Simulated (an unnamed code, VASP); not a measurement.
**Cross-check of TaC between VASP and the unnamed code**

Aim: how closely do two programs agree when they are given the same cell, functional and k mesh? The cell is taken from a series of runs on this material, whose earlier steps may have relaxed, scaled, displaced or heated it; both programs get it as it stands.

Method: plane waves, with VASP 6.6.1 beside it; LDA, in the unnamed code.

## (1) Starting point

Symmetry: Fm-3m, No. 225, cubic system. The conventional cell has a = 4.414 Å, b = 4.414 Å, c = 4.414 Å, α = 90.00°, β = 90.00°, γ = 90.00°. Nearest to C lie 6 Ta at 2.21 Å. Ta has 6 C at 2.21 Å nearest. Farther neighbours are not listed.

## (2) the unnamed code: zone-centre phonons, LDA, pair 1

The unnamed code runs on its PAW soft_1 files.

Second derivatives magnify differences that forces hide, and they need a tight electronic threshold.

Contents of input.yaml:

```yaml
crystal:
  lattice:
    - [0.0, 2.2068843781, 2.2068843781]
    - [2.2068843781, 0.0, 2.2068843781]
    - [2.2068843781, 2.2068843781, 0.0]
  atoms:
    - { symbol: C, position: [0.5, 0.5, 0.5] }
    - { symbol: Ta, position: [0.0, 0.0, 0.0] }
kpoints:
  mp_grid: { grid: [16, 16, 16] }
hamiltonian:
  xc: lda
  pseudopotentials: { kind: paw, paw: { folder: soft_1 }, xc_functional: pbe }
scf:
  occupations: { method: methfessel_paxton, width: 0.2 }
output:
  eigenvalues: true
phonons:
  method: dfpt
```

Launch:

```bash
> dft run input.yaml --threads 4 --pin off --max-ram 10240MiB --backend cpu --events-out ev --progress --plain --runs-dir out
```

Numbers of over 12 decimals in the logs are rounded to 6 here.

Output:

```text
Engine: dft, x86_64-unknown-linux-gnu
Pseudopotentials: kind: paw
Pseudopotential: C, paw, valence charge 4, recommended cutoff 420 eV (normal), soft_1/C.paw
Pseudopotential: Ta, paw, valence charge 13, recommended cutoff 420 eV (normal), soft_1/Ta.paw
Functional definition: SPW92
  exchange = slater_x
  correlation = pw_c
Crystal: 2 atoms, lattice volume = 21.497 Å³
Basis set: ecut = 420 eV, 411 PW (Γ), exchange–correlation on 48×48×48 points (8 copies of the dense FFT grid, shifted against one another)
Bands: 13, of which v1, the nominal top of the filled ones, is band 9 counted from 1 (8 counted from 0)
Symmetry: 48 space group operations
k-points: 349 of 4096 (irreducible under 8 space group operations, time reversal used)
Non-local potential: C, projectors of the file, l = 0: 2, l = 1: 2, l = 2: 1
Non-local potential: Ta, projectors of the file, l = 0: 3, l = 1: 2, l = 2: 2, l = 3: 1
PAW form: soft (Blöchl's): semilocal exchange-correlation on the pseudo side does not see the compensation charge
PAW frozen core: C, regenerated for the run's functional, and the local potential with it (the file was generated under x = pbe(κ = 0.804, μ = 0.219515), c = pbe(β = 0.066725))
PAW frozen core: Ta, regenerated for the run's functional, and the local potential with it (the file was generated under x = pbe(κ = 0.804, μ = 0.219515), c = pbe(β = 0.066725))
PAW one-centre angular grid: C, 110 points (default); XC on 64 Gauss nodes
PAW one-centre angular grid: Ta, 590 points (default); XC on 64 Gauss nodes
Initial density: superposition of atomic densities (chi_scale 0.1, normalization cell, long waves kept (reshape's long-wave potential 0.00 eV rms))
Initial wavefunctions: pseudopotential atomic-orbital guess
Functional: x = slater, c = lda
SCF iter   1: F=—  HF=-9928.647240 eV  |F-HF|=—  |Δ(HF+E_count)|=         —  Δρ=1.09e-1  dr2=3.53e0  ethr=3.10e-3  ⟨swp⟩=5.0  Hψ=49107  notcnv=0
automatic band count: the SCF goes on with 17 bands, as 13 were too few: they end inside the smearing window of the response
preconditioner: auto → none  [metal: Δε(μ)=0.023 eV  Ē_g=15.503 eV  σ=0.200 eV  W_gap=0.10  n_scr=8 (ndim 8)  ℏωp=24.0 eV  f_vac=0.000  D(μ)=0.68/eV (n_scr^D=0)  sad-step TF]
SCF iter   2: F=—  HF=-9928.248220 eV  |F-HF|=—  |Δ(HF+E_count)|=   3.99e-1  S|Δr|=    0.00e0  Δρ=8.08e-2  dr2=1.96e0  ethr=3.10e-3  ⟨swp⟩=1.7  Hψ=9129  notcnv=0  defer=309
SCF iter   3: F=—  HF=-9927.757853 eV  |F-HF|=—  |Δ(HF+E_count)|=   4.90e-1  S|Δr|=    0.00e0  Δρ=1.80e-2  dr2=9.28e-2  ethr=3.10e-3  ⟨swp⟩=2.1  Hψ=8306  notcnv=0  defer=309
SCF iter   4: F=—  HF=-9927.733731 eV  |F-HF|=—  |Δ(HF+E_count)|=   2.41e-2  S|Δr|=    0.00e0  Δρ=8.55e-4  dr2=7.77e-5  ethr=5.46e-4  ⟨swp⟩=1.1  Hψ=8653  notcnv=0  defer=911
SCF iter   5: F=—  HF=-9927.733795 eV  |F-HF|=—  |Δ(HF+E_count)|=   6.39e-5  S|Δr|=    0.00e0  Δρ=1.07e-4  dr2=1.10e-6  ethr=4.57e-7  ⟨swp⟩=2.1  Hψ=6668  notcnv=0  defer=911
SCF iter   6: F=—  HF=-9927.733796 eV  |F-HF|=—  |Δ(HF+E_count)|=   3.33e-7  S|Δr|=    0.00e0  Δρ=1.40e-5  dr2=3.24e-8  ethr=6.47e-9  ⟨swp⟩=2.1  Hψ=6988  notcnv=0  defer=939
SCF iter   7: F=—  HF=-9927.733796 eV  |F-HF|=—  |Δ(HF+E_count)|=   4.20e-9  S|Δr|=    0.00e0  Δρ=1.93e-6  dr2=5.69e-10  ethr=1.91e-10  ⟨swp⟩=2.0  Hψ=6556  notcnv=0  defer=939
SCF iter   8: F=-9927.733796 eV  HF=-9927.733796 eV  |F-HF|=1.82e-12  |Δ(HF+E_count)|=  5.28e-11  S|Δr|=    0.00e0  Δρ=1.84e-7  dr2=4.66e-12  ethr=1.00e-12  ⟨swp⟩=9.3  Hψ=31680  notcnv=0
SCF 1 converged in 8 iterations: F = -9927.733796 eV  dr2 = 4.66e-12
  greatest PAW one-centre occupation: 0.999 electrons in one spin orbital (limit 2), on the Ta atom at site 1 (counted from 0), in its partial waves of l = 0
DFPT response loops at Γ: preconditioner auto → Kerker (q_TF=auto, 2.624 Å⁻¹) (partly filled bands, converged f_vac=0.000); β = 1.00, the filter's whole step (`scf.mixing.beta` (0.50) is not read by the response loops under this deck's `scf.mixing.preconditioner`; to damp them name `kerker` or `kerker_dos`, under which they read `scf.mixing.beta`, and type it under 1.00, their step now; both keys bind the ground state too); Broyden in place of MSR1
SCF converged after 8 iterations
Stability not checked: this state was not tested for a lower state beside it, because cold or Methfessel-Paxton smearing, or corrected tetrahedra, fill the levels in a way that the test cannot read (fill_not_monotonic; see scf.lower_state_search)
Free energy (F): -9927.733796 eV
Harris-Foulkes:  -9927.733796 eV  (|F-HF|=1.82e-12)
Internal energy: -9927.736556 eV  (E = F + TS)
E sigma→0 (E₀):  -9927.734486 eV
Entropy (-TS):   0.002760 eV (1.380 meV/atom)
Fermi energy:    20.123755 eV
--- Per-component energies (eV) ---
  E_band       = -61.103229
  E_kinetic    = 482.751914
  E_local      = -535.144726  (includes V_loc(G=0)·N_el)
  E_nonlocal   = 18.794244
  E_hartree    = 191.567603
  E_xc         = -367.244844
  E_vxc        = -294.447195  (∫ρ·V_xc dr)
  E_paw        = -8150.314068  (= ΣΔE_a)
  E_vpaw       = -116.192764  (= ΣTr[D̂ρ^β])
  E_aug_tail   = 0.000121  (compensation charges beyond the density's cutoff)
  E_ewald      = -1568.468628
  E_core_change = 0.321830  (= ΣΔE_core)
  E_smearing   = 0.002760  (= −TS)
  E_closure    = 0.000000  (closes the sum)
  Σ components = -9927.733796   (vs F -9927.733796, Δ=0.00e0)
--- Band table (eV; the first three rows and the last of 349) ---
  k-point 0: bands = [... 5 lower, 18.7531, 18.7531, 18.7531, 19.6849, 19.6849, 19.6849, 20.8355, 20.8355, ... 4 higher]
  k-point 1: bands = [... 5 lower, 18.1634, 18.5144, 18.5144, 19.2853, 19.2853, 20.0473, 21.6999, 21.6999, ... 4 higher]
  k-point 2: bands = [... 5 lower, 17.1363, 17.6392, 17.6392, 19.4451, 19.4451, 20.4795, 23.0826, 23.0826, ... 4 higher]
  k-point 348: bands = [... 5 lower, 14.7728, 15.1528, 15.1528, 21.8173, 21.8173, 24.4136, 25.3304, 26.9110, ... 4 higher]
--- Phonons (Γ-DFPT): 2 representative perturbations + reference, on 349 of 4096 k-points (Σ response iterations 6) ---
  k mesh reduced under 8 symmetry operations, with k and −k counted as one. Each operation leaves every solved perturbation unchanged. A smaller set is not used because it would not reduce the number of displacements times k-points to solve
  ASR residual: 1.337e-4 → 0.000e0 eV/Å²; symmetrization residual: 7.180e-7 eV/Å²
  ASR residual per site (eV/Å²): 1.34e-4 6.22e-5
  Γ frequencies (cm⁻¹): 0.00 0.00 0.00 574.30 574.30 574.30
  non-analytic LO–TO correction: not included (Born effective charges unavailable; polar crystals: no LO–TO splitting at Γ)
```

The job ended after 10 s (4 threads of Intel Xeon at 2.70GHz, shared host; peak memory 0.62 GiB).

The column dr2 measures how far the density is from self-consistency, as an energy; F and HF (Harris–Foulkes) agree once it is small.

## (3) VASP: zone-centre phonons, LDA, pair 1

The same cell, functional (in two slightly different forms), mesh and smearing now go to VASP, with its own data sets.

Lines of VASP's logs that name or quote its potential files are left out.

Contents of INCAR:

```
SYSTEM = TaC
PREC = Accurate
ENCUT = 600
EDIFF = 1E-08
NELM = 120
ISMEAR = 1
SIGMA = 0.2
LREAL = .FALSE.
ALGO = Normal
GGA = CA
NBANDS = 13
LASPH = .TRUE.
LORBIT = 11
LWAVE = .FALSE.
LCHARG = .FALSE.
ISIF = 2
IBRION = 8
GGA_COMPAT = .FALSE.
KPAR = 2
```

Contents of POSCAR:

```
TaC
1.0
    0.0000000000      2.2068843781      2.2068843781
    2.2068843781      0.0000000000      2.2068843781
    2.2068843781      2.2068843781      0.0000000000
C Ta
1 1
Direct
    0.5000000000      0.5000000000      0.5000000000
    0.0000000000      0.0000000000      0.0000000000
```

Contents of KPOINTS:

```
Automatic mesh
0
Gamma
16 16 16
0 0 0
```

Potentials, in the order of the species: C and Ta_pv (LDA family, release 64).

Launch:

```bash
> mpirun -np 2 vasp_std
```

Output:

```text
[banner, memory and clock lines left out]
running    2 mpi-ranks, on    1 nodes
 distrk:  each k-point on    1 cores,    2 groups
 distr:  one band on    1 cores,    1 groups

 POSCAR found type information on POSCAR C Ta
 POSCAR found :  2 types and       2 ions
 LDA part: xc-table for (Slater(with rela. corr.)+CA(PZ))
 , standard interpolation
 POSCAR, INCAR and KPOINTS ok, starting setup
 FFT: planning ... GRIDC
 FFT: planning ... GRID_SOFT
 FFT: planning ... GRID
 WAVECAR not read
 entering main loop
       N       E                     dE             d eps       ncg     rms          rms(c)
DAV:   1     0.858163996256E+02    0.85816E+02   -0.86351E+03  3778   0.126E+03
DAV:   2    -0.247602224188E+02   -0.11058E+03   -0.10566E+03  4525   0.318E+02
DAV:   3    -0.277616411063E+02   -0.30014E+01   -0.29528E+01  4678   0.464E+01
DAV:   4    -0.277858111548E+02   -0.24170E-01   -0.24153E-01  4153   0.437E+00
DAV:   5    -0.277859831959E+02   -0.17204E-03   -0.17204E-03  4613   0.339E-01    0.257E+01
DAV:   6    -0.243772902687E+02    0.34087E+01   -0.93114E+00  4350   0.272E+01    0.950E+00
DAV:   7    -0.243310644624E+02    0.46226E-01   -0.44836E-01  4400   0.527E+00    0.612E+00
DAV:   8    -0.242990915362E+02    0.31973E-01   -0.10953E-01  4445   0.233E+00    0.106E+00
DAV:   9    -0.242936943466E+02    0.53972E-02   -0.14008E-02  4335   0.728E-01    0.113E-01
DAV:  10    -0.242936673456E+02    0.27001E-04   -0.71198E-04  4600   0.321E-01    0.430E-02
DAV:  11    -0.242936189457E+02    0.48400E-04   -0.85003E-05  4480   0.804E-02    0.830E-03
DAV:  12    -0.242936192681E+02   -0.32241E-06   -0.10744E-05  4450   0.279E-02    0.501E-03
DAV:  13    -0.242936191679E+02    0.10015E-06   -0.11697E-07  4678   0.328E-03    0.387E-03
DAV:  14    -0.242936190875E+02    0.80412E-07   -0.19615E-07  4405   0.292E-03    0.382E-04
DAV:  15    -0.242936190887E+02   -0.12019E-08   -0.63436E-09  2422   0.661E-04
   1 F= -.24293619E+02 E0= -.24294481E+02  d E =0.258602E-02
 Linear response reoptimize wavefunctions to high precision
DAV:   1    -0.242936190888E+02   -0.11596E-09   -0.82549E-10  2945   0.235E-04
DAV:   2    -0.242936190888E+02   -0.72760E-11   -0.10617E-10  2110   0.818E-05
 Linear response DOF=           2
 Linear response progress:
  Degree of freedom:   1/  2
       N       E                     dE             d eps       ncg     rms          rms(c)
RMM:   1    -0.124845792945E+00   -0.12485E+00    0.25496E-02 19820   0.218E+00
RMM:   2    -0.119793400824E+00    0.50524E-02   -0.34621E-03 15599   0.409E-01    0.160E-01
RMM:   3    -0.120056082666E+00   -0.26268E-03   -0.94615E-04 13721   0.191E-01    0.745E-02
RMM:   4    -0.120933145473E+00   -0.87706E-03   -0.49873E-04 14421   0.133E-01    0.163E-02
RMM:   5    -0.120960955980E+00   -0.27811E-04   -0.19983E-05 16177   0.342E-02    0.350E-03
RMM:   6    -0.120972401004E+00   -0.11445E-04   -0.15404E-06 16366   0.775E-03    0.126E-03
RMM:   7    -0.120963149201E+00    0.92518E-05   -0.18352E-07 16469   0.233E-03    0.232E-04
RMM:   8    -0.120965413490E+00   -0.22643E-05   -0.36072E-08 16894   0.773E-04    0.113E-04
RMM:   9    -0.120964289968E+00    0.11235E-05   -0.89287E-09 16546   0.288E-04    0.148E-05
RMM:  10    -0.120964181621E+00    0.10835E-06   -0.16620E-08 18470   0.935E-05    0.739E-06
RMM:  11    -0.120964235910E+00   -0.54289E-07   -0.78804E-09 17386   0.311E-05    0.204E-06
RMM:  12    -0.120964261562E+00   -0.25652E-07    0.25012E-09 17250   0.132E-05    0.739E-07
RMM:  13    -0.120964262218E+00   -0.65623E-09   -0.64832E-10 12210   0.566E-06    0.302E-07
 first order change of Fermi-energy   0.12522E-03
 force on displaced ion       1 direction 1 : -13.765   0.000   0.000
 Linear response progress:
  Degree of freedom:   2/  2
       N       E                     dE             d eps       ncg     rms          rms(c)
RMM:   1    -0.139511850970E+00   -0.13951E+00    0.10832E+01  9403   0.259E+01
RMM:   2    -0.168713390098E+00   -0.29202E-01   -0.29165E-02 14410   0.160E+00    0.120E-01
RMM:   3    -0.167724336910E+00    0.98905E-03   -0.13659E-03 16460   0.255E-01    0.585E-02
RMM:   4    -0.167022882618E+00    0.70145E-03   -0.22519E-04 17584   0.109E-01    0.211E-02
RMM:   5    -0.166814138296E+00    0.20874E-03   -0.22769E-05 17833   0.277E-02    0.404E-03
RMM:   6    -0.166807846368E+00    0.62919E-05   -0.44956E-06 17619   0.932E-03    0.104E-03
RMM:   7    -0.166803914377E+00    0.39320E-05   -0.23741E-06 18502   0.310E-03    0.382E-04
RMM:   8    -0.166805406510E+00   -0.14921E-05   -0.77580E-07 18404   0.131E-03    0.112E-04
RMM:   9    -0.166806428616E+00   -0.10221E-05   -0.57418E-07 17965   0.605E-04    0.493E-05
RMM:  10    -0.166806968208E+00   -0.53959E-06   -0.35323E-07 17568   0.338E-04    0.188E-05
RMM:  11    -0.166807160711E+00   -0.19250E-06   -0.18807E-07 18692   0.182E-04    0.549E-06
RMM:  12    -0.166807199765E+00   -0.39054E-07   -0.11838E-07 19070   0.995E-05    0.157E-06
RMM:  13    -0.166807172768E+00    0.26996E-07   -0.62352E-08 17039   0.604E-05    0.438E-06
RMM:  14    -0.166807199962E+00   -0.27194E-07   -0.39944E-08 15455   0.386E-05    0.343E-06
RMM:  15    -0.166807226586E+00   -0.26624E-07   -0.24087E-08 16590   0.267E-05    0.213E-06
RMM:  16    -0.166807229979E+00   -0.33928E-08   -0.13952E-08 11487   0.165E-05    0.225E-06
 first order change of Fermi-energy   0.24995E-03
 force on displaced ion       2 direction 1 : -13.761   0.000   0.000
 Linear response finished
```

From OUTCAR (step 3):

```text
ion  position               nearest neighbor table
   1  0.500  0.500  0.500-   2 2.21   2 2.21   2 2.21   2 2.21   2 2.21   2 2.21
   2  0.000  0.000  0.000-   1 2.21   1 2.21   1 2.21   1 2.21   1 2.21   1 2.21

  LATTYP: Found a face centered cubic cell.
 ALAT       =     4.4137687562

 Subroutine GETGRP returns: Found 48 space group operations
 (whereof 48 operations were pure point group operations)

The static configuration has the point symmetry O_h .

 Found    145 irreducible k-points:

   k-points           NKPTS =    145   k-points in BZ     NKDIM =    145   number of bands    NBANDS=     13

   dimension x,y,z NGX =    28 NGY =   28 NGZ =   28
   dimension x,y,z NGXF=    56 NGYF=   56 NGZF=   56

   ENCUT  =  600.0 eV  44.10 Ry    6.64 a.u.   6.23  6.23  6.23*2*pi/ulx,y,z

   NELECT =      15.0000    total number of electrons

 k-points in reciprocal lattice and weights: Automatic mesh
   0.00000000  0.00000000  0.00000000       0.000
   0.06250000  0.00000000  0.00000000       0.002
   0.12500000  0.00000000  0.00000000       0.002
   0.18750000  0.00000000  0.00000000       0.002
   0.25000000  0.00000000  0.00000000       0.002
   0.31250000  0.00000000  0.00000000       0.002
   0.37500000  0.00000000  0.00000000       0.002
   0.43750000  0.00000000  0.00000000       0.002
   0.50000000  0.00000000  0.00000000       0.001
[...]
-0.31250000  0.50000000  0.18750000       0.003
  -0.25000000  0.50000000  0.25000000       0.001

 average (electrostatic) potential at core
       1 -50.6092       2 -35.2436

  Total        0.2322617      0.2322617      0.2322617     -0.0000000     -0.0000000     -0.0000000
  in kB       17.3108884     17.3108884     17.3108884     -0.0000000     -0.0000000     -0.0000000
  external PRESSURE =      17.3108884 kB  Pullay stress =       0.0000000 kB

  energy-cutoff  :      600.00
  volume of cell :       21.50
      direct lattice vectors                 reciprocal lattice vectors
     0.000000000  2.206884378  2.206884378    -0.226563750  0.226563750  0.226563750
     2.206884378  0.000000000  2.206884378     0.226563750 -0.226563750  0.226563750
     2.206884378  2.206884378  0.000000000     0.226563750  0.226563750 -0.226563750

 POSITION                                       TOTAL-FORCE (eV/Angst)
 -----------------------------------------------------------------------------------
      2.20688      2.20688      2.20688        -0.000000      0.000000     -0.000000
      0.00000      0.00000      0.00000         0.000000     -0.000000      0.000000
 -----------------------------------------------------------------------------------
    total drift:                                0.000000      0.000000      0.000000

 Eigenvectors and eigenvalues of the dynamical matrix
 ----------------------------------------------------

   1 f  =   17.282246 THz   108.587553 2PiTHz  576.473669 cm-1    71.473593 meV
             X         Y         Z           dx          dy          dz
      2.206884  2.206884  2.206884     0.000000    0.968385    0.000000
      0.000000  0.000000  0.000000     0.000000   -0.249459    0.000000

   2 f  =   17.282246 THz   108.587553 2PiTHz  576.473669 cm-1    71.473593 meV
             X         Y         Z           dx          dy          dz
      2.206884  2.206884  2.206884     0.968385    0.000000    0.000000
      0.000000  0.000000  0.000000    -0.249459    0.000000    0.000000

   3 f  =   17.282246 THz   108.587553 2PiTHz  576.473669 cm-1    71.473593 meV
             X         Y         Z           dx          dy          dz
      2.206884  2.206884  2.206884     0.000000    0.000000    0.968385
      0.000000  0.000000  0.000000     0.000000    0.000000   -0.249459

   4 f/i=    0.000585 THz     0.003677 2PiTHz    0.019522 cm-1     0.002420 meV
             X         Y         Z           dx          dy          dz
      2.206884  2.206884  2.206884     0.000000   -0.249459    0.000000
      0.000000  0.000000  0.000000     0.000000   -0.968385    0.000000

   5 f/i=    0.000585 THz     0.003677 2PiTHz    0.019522 cm-1     0.002420 meV
             X         Y         Z           dx          dy          dz
      2.206884  2.206884  2.206884    -0.249459    0.000000    0.000000
      0.000000  0.000000  0.000000    -0.968385    0.000000    0.000000

   6 f/i=    0.000585 THz     0.003677 2PiTHz    0.019522 cm-1     0.002420 meV
             X         Y         Z           dx          dy          dz
      2.206884  2.206884  2.206884     0.000000    0.000000   -0.249459
      0.000000  0.000000  0.000000     0.000000    0.000000   -0.968385

 ELASTIC MODULI CONTR FROM IONIC RELAXATION (kBar)
 Direction    XX          YY          ZZ          XY          YZ          ZX
 --------------------------------------------------------------------------------
 XX           0.0000      0.0000      0.0000      0.0000      0.0000      0.0000
 YY           0.0000      0.0000      0.0000      0.0000      0.0000      0.0000
 ZZ           0.0000      0.0000      0.0000      0.0000      0.0000      0.0000
 XY           0.0000      0.0000      0.0000      0.0000      0.0000      0.0000
 YZ           0.0000      0.0000      0.0000      0.0000      0.0000      0.0000
 ZX           0.0000      0.0000      0.0000      0.0000      0.0000      0.0000
 --------------------------------------------------------------------------------
```

## (4) Side by side

Known differences besides the potentials themselves: the two LDA forms differ slightly; the data sets hold 17 valence electrons in the unnamed code (on its PAW soft_1 files) and 15 in VASP; the cutoff is 420 eV in the unnamed code and 600 eV in VASP; VASP's log shows a relativistic correction to its local exchange, the unnamed code's none. Total energies have different zeros and are not compared.

Compared:

```tsv
quantity	unnamed code	VASP	difference
optical mode 1 to 3 (cm⁻¹)	574.3	576.5	-0.38 %
```

Modes are paired by rising frequency, not by their patterns, so a pair may set unlike modes beside each other; they are those without the splitting of longitudinal modes.

(Part 1 of 2 ends here.)

[Lines on the potential files, build, host, timing and source positions are cut from VASP's logs without a mark.]

[Logs are printed without paths, hosts, clocks, repeated set-up lines and the standing remarks that a program may print on its own settings, such as how far it seeks lower states.]

[Hosts, paths, dates, database ids (printed as entryN), source tags and the programs' standing remarks are cut or masked in the printed files.]

[VASP runs that did not converge can be left out without a line of their own.]
